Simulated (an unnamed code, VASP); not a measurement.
# H: VASP beside the unnamed code, part 2 of 2

One calculation is typed for both programs; each brings its own data sets. How far apart do they land? The structure shown is the start of the unnamed-code relaxation below; VASP solves that cell, so the two are compared at the walk's first step.

VASP 6.6.1 and the unnamed code.

So far. Step 3 (VASP: single point, PBEsol, start cell, pair 1): The run ends at a pressure of 0.61 GPa, with forces up to 0.96 eV/Å.

## 6. VASP: single point, PBEsol, start cell, pair 2

Level of this step: PBEsol; plane waves and PAW (H) (VASP).

The same cell, functional, mesh and smearing now go to VASP, with its own data sets.

INCAR

```
SYSTEM = H
PREC = Accurate
ENCUT = 400
EDIFF = 1E-06
NELM = 120
ISMEAR = 0
SIGMA = 0.02
LREAL = .FALSE.
ALGO = Normal
GGA = PS
NBANDS = 8
LORBIT = 11
LWAVE = .FALSE.
LCHARG = .FALSE.
ISIF = 2
LASPH = .TRUE.
GGA_COMPAT = .FALSE.
EFERMI = MIDGAP
```

POSCAR

```
H
1.0
    1.7928910000     -2.7324840000      0.0000000000
    1.7928910000      2.7324840000      0.0000000000
    0.0000000000      0.0000000000      6.9602380000
H
4
Direct
    0.5582007068      0.4417992932      0.9712867577
    0.4417992932      0.5582007068      0.0287132423
    0.4417992932      0.5582007068      0.4712867577
    0.5582007068      0.4417992932      0.5287133860
```

KPOINTS

```
Automatic mesh
0
Gamma
8 8 4
0 0 0
```

PAW data sets: H (PBE family, release 64).

Run with:

```
mpirun -np 1 vasp_std
```

Numbers of over 12 decimals in the logs are rounded to 6 here.

What it wrote:

```text
[banner, memory and clock lines left out]
running    1 mpi-ranks, on    1 nodes
[...]
[... a notice as in an earlier step ...]

 LDA part: xc-table for (Slater+PW92), standard interpolation
 POSCAR, INCAR and KPOINTS ok, starting setup
[...]
entering main loop
       N       E                     dE             d eps       ncg     rms          rms(c)
DAV:   1    -0.561129255439E+01   -0.56113E+01   -0.13638E+03  1008   0.278E+02
DAV:   2    -0.139936656169E+02   -0.83824E+01   -0.83824E+01  1496   0.471E+01
DAV:   3    -0.141374340015E+02   -0.14377E+00   -0.14377E+00  1200   0.697E+00
DAV:   4    -0.141377799570E+02   -0.34596E-03   -0.34596E-03  1472   0.387E-01
[...]
DAV:  10    -0.130285627089E+02   -0.10427E-03   -0.11392E-04  1112   0.679E-02    0.153E-02
DAV:  11    -0.130285670446E+02   -0.43357E-05   -0.58838E-06  1352   0.149E-02    0.101E-03
DAV:  12    -0.130285675992E+02   -0.55462E-06   -0.62387E-07  1128   0.536E-03
   1 F= -.13028568E+02 E0= -.13028568E+02  d E =0.000000E+00
```

Parts of OUTCAR (step 6):

```text
  Total       -0.2186533      0.0451385     -0.1163426      0.0000000      0.0000000      0.0000000
  in kB       -5.1368979      1.0604538     -2.7332772      0.0000000      0.0000000      0.0000000
  external PRESSURE =      -2.2699071 kB  Pullay stress =       0.0000000 kB

 POSITION                                       TOTAL-FORCE (eV/Angst)
 -----------------------------------------------------------------------------------
      1.79289     -0.31807      6.76039         0.000000     -0.243591     -0.152756
      1.79289      0.31807      0.19985         0.000000      0.243591      0.152756
      1.79289      0.31807      3.28027         0.000000      0.243591     -0.152756
      1.79289     -0.31807      3.67997         0.000000     -0.243591      0.152756
 -----------------------------------------------------------------------------------
    total drift:                                0.000000     -0.000016     -0.000129

  FREE ENERGIE OF THE ION-ELECTRON SYSTEM (eV)
  ---------------------------------------------------
  free  energy   TOTEN  =       -13.0285675992 eV

  energy  without entropy=      -13.0285675992  energy(sigma->0) =      -13.02856760

[... 1 part as in an earlier step ...]

[... 2 further parts left out ...]
[key lines of the parts left out:]
E-fermi :  -4.3227
```

The run ends at a pressure of -0.23 GPa, with forces up to 0.29 eV/Å.

## 7. Comparison

Forces (eV/Å; atoms numbered as in POSCAR):

```csv
atom,"unnamed code x, y, z","VASP x, y, z"
H1,"0.000, -0.222, -0.139","0.000, -0.244, -0.153"
H2,"0.000, 0.222, 0.139","0.000, 0.244, 0.153"
H3,"0.000, 0.222, -0.139","0.000, 0.244, -0.153"
H4,"0.000, -0.222, 0.139","0.000, -0.244, 0.153"
```

The forces differ by 15 meV/Å r.m.s., which is 9.1 % of the r.m.s. force of 0.166 eV/Å (both taken over all components).

## 8. The unnamed code: relaxation, PBEsol

The two programs are compared at the cell with which this relaxation starts, whose forces are those of its first step. The cell compared in this pair holds 66.09 Å³, against 68.20 Å³ for the pair before.

The structure compared here is the start of the unnamed-code relaxation; VASP solves that cell, so the two are compared at the walk's first step.

input.yaml

```yaml
crystal:
  lattice:
    - [1.7742132867, -2.7040183324, 0.0]
    - [1.7742132867, 2.7040183324, 0.0]
    - [0.0, 0.0, 6.8877303947]
  atoms:
    - { symbol: H, position: [0.5582006912, 0.4417993088, 0.9712866869] }
    - { symbol: H, position: [0.4417993088, 0.5582006912, 0.0287133131] }
    - { symbol: H, position: [0.4417993088, 0.5582006912, 0.4712866869] }
    - { symbol: H, position: [0.5582006912, 0.4417993088, 0.5287133131] }
kpoints:
  mp_grid: { grid: [8, 8, 4] }
hamiltonian:
  xc: pbesol
scf:
  occupations: { method: gaussian, width: 0.02 }
output:
  forces: true
  stress: true
  eigenvalues: true
relax:
  adjacent_minimum: "off"
  f_tol: 0.001
  max_steps: 60
  cell: { stress_tol: 0.02, fix: [volume] }
```

Run with:

```
dft run input.yaml --threads 4 --pin off --max-ram 8192MiB --backend cpu --events-out ev --progress --plain --runs-dir out
```

What it wrote:

```text
[...]
Crystal: 4 atoms, lattice volume = 66.088 Å³
Basis set: ecut = 420 eV, 1287 PW (Γ), exchange–correlation on 48×48×96 points (8 copies of the dense FFT grid, shifted against one another)
Bands: 6, of which v1, the nominal top of the filled ones, is band 2 counted from 1 (1 counted from 0)
Symmetry: 8 space group operations
[...]
k-points: 63 of 256
[...]
cell:  # Å, volume = 66.0878 Å³
    - [1.777202, -2.703207, 2.5273878190377647e-19]
    - [1.777202, 2.703207, -2.5273878190379794e-19]
    - [0, -6.437813565017861e-19, 6.878211]
  atoms:
    - { symbol: H, position: [0.560035, 0.439965, 0.971416] }
    - { symbol: H, position: [0.439965, 0.560035, 0.028584] }
    - { symbol: H, position: [0.439965, 0.560035, 0.471416] }
    - { symbol: H, position: [0.560035, 0.439965, 0.528584] }
[key lines of the parts left out:]
SCF converged after 4 iterations
Free energy (F): -62.460624 eV
Fermi energy:    -4.109921 eV
P = ⅓ Tr σ = 0.0266 GPa (0.266 kbar)
```

It took 3.5 s on 4 threads of Arm Neoverse V2, shared host; peak memory 0.31 GiB.

## 9. VASP: single point, PBEsol, start cell, pair 3

The same cell, functional, mesh and smearing now go to VASP, with its own data sets.

INCAR is that of step 6.

POSCAR

```
H
1.0
    1.7742130000     -2.7040180000      0.0000000000
    1.7742130000      2.7040180000      0.0000000000
    0.0000000000      0.0000000000      6.8877300000
H
4
Direct
    0.5582006111      0.4417993889      0.9712867665
    0.4417993889      0.5582006111      0.0287133787
    0.4417993889      0.5582006111      0.4712867665
    0.5582006111      0.4417993889      0.5287133787
```

KPOINTS is that of step 6.

Run with:

```
mpirun -np 1 vasp_std
```

What it wrote:

```text
[... set-up lines as in an earlier step ...]
 entering main loop
       N       E                     dE             d eps       ncg     rms          rms(c)
DAV:   1    -0.705180218091E+01   -0.70518E+01   -0.13553E+03  1008   0.277E+02
DAV:   2    -0.140394119649E+02   -0.69876E+01   -0.69876E+01  1448   0.442E+01
DAV:   3    -0.141533864681E+02   -0.11397E+00   -0.11397E+00  1208   0.603E+00
DAV:   4    -0.141536918799E+02   -0.30541E-03   -0.30541E-03  1480   0.331E-01
[...]
DAV:  10    -0.130215715359E+02   -0.10357E-03   -0.11863E-04  1112   0.683E-02    0.153E-02
DAV:  11    -0.130215765476E+02   -0.50118E-05   -0.65808E-06  1280   0.156E-02    0.982E-04
DAV:  12    -0.130215771155E+02   -0.56791E-06   -0.63196E-07  1216   0.550E-03
   1 F= -.13021577E+02 E0= -.13021577E+02  d E =0.000000E+00
```

Hardware: 1 MPI rank of Intel Xeon at 2.60GHz (Ice Lake), shared host.

Parts of OUTCAR (step 9):

```text
  Total       -0.2157514      0.3440576      0.0007132      0.0000000      0.0000000      0.0000000
  in kB       -5.2304953      8.3410411      0.0172906      0.0000000      0.0000000      0.0000000
  external PRESSURE =       1.0426121 kB  Pullay stress =       0.0000000 kB

 POSITION                                       TOTAL-FORCE (eV/Angst)
 -----------------------------------------------------------------------------------
      1.77421     -0.31475      6.68996         0.000000     -0.477599     -0.299775
      1.77421      0.31475      0.19777         0.000000      0.477599      0.299775
      1.77421      0.31475      3.24610         0.000000      0.477599     -0.299775
      1.77421     -0.31475      3.64163         0.000000     -0.477599      0.299775
 -----------------------------------------------------------------------------------
    total drift:                                0.000000     -0.000000     -0.000065

  FREE ENERGIE OF THE ION-ELECTRON SYSTEM (eV)
  ---------------------------------------------------
  free  energy   TOTEN  =       -13.0215771155 eV

  energy  without entropy=      -13.0215771155  energy(sigma->0) =      -13.02157712

[... 1 part as in an earlier step ...]

[... 2 further parts left out ...]
[key lines of the parts left out:]
E-fermi :  -4.3001
```

The run ends at a pressure of 0.10 GPa, with forces up to 0.56 eV/Å.

## 10. Side by side

Forces (eV/Å; atoms numbered as in POSCAR):

```csv
atom,"unnamed code x, y, z","VASP x, y, z"
H1,"0.000, -0.459, -0.288","0.000, -0.478, -0.300"
H2,"0.000, 0.459, 0.288","0.000, 0.478, 0.300"
H3,"0.000, 0.459, -0.288","0.000, 0.478, -0.300"
H4,"0.000, -0.459, 0.288","0.000, -0.478, 0.300"
```

The forces differ by 13 meV/Å r.m.s., which is 4.0 % of the r.m.s. force of 0.326 eV/Å (both taken over all components).

## 11. Summary of results

```yaml
r_m_s_force_difference_single_point_pbesol_start_cell_pair_1: 1.9 % of the r.m.s. force
r_m_s_force_difference_single_point_pbesol_start_cell_pair_2: 15 meV/Å
r_m_s_force_difference_single_point_pbesol_start_cell_pair_3: 4.0 % of the r.m.s. force
```

In words: The r.m.s. force difference is 4.0 % of the r.m.s. force (single point, PBEsol, start cell, pair 3), beyond the 3 % picked in this series as the mark of a large difference. What causes the difference of the single point, PBEsol, start cell, pair 2 pair stays open here. What causes the difference of the single point, PBEsol, start cell, pair 3 pair stays open here. 9 further pairs of this series are not shown here. How closely two codes agree says nothing of how well the functional describes the real material.

[Lines on the potential files, build, host, timing and source positions are cut from VASP's logs without a mark.]

[Logs are printed without paths, hosts, clocks, repeated set-up lines and the standing remarks that a program may print on its own settings, such as how far it seeks lower states.]

[Hosts, paths, dates, database ids (printed as entryN), source tags and the programs' standing remarks are cut or masked in the printed files.]

[VASP runs that did not converge can be left out without a line of their own.]
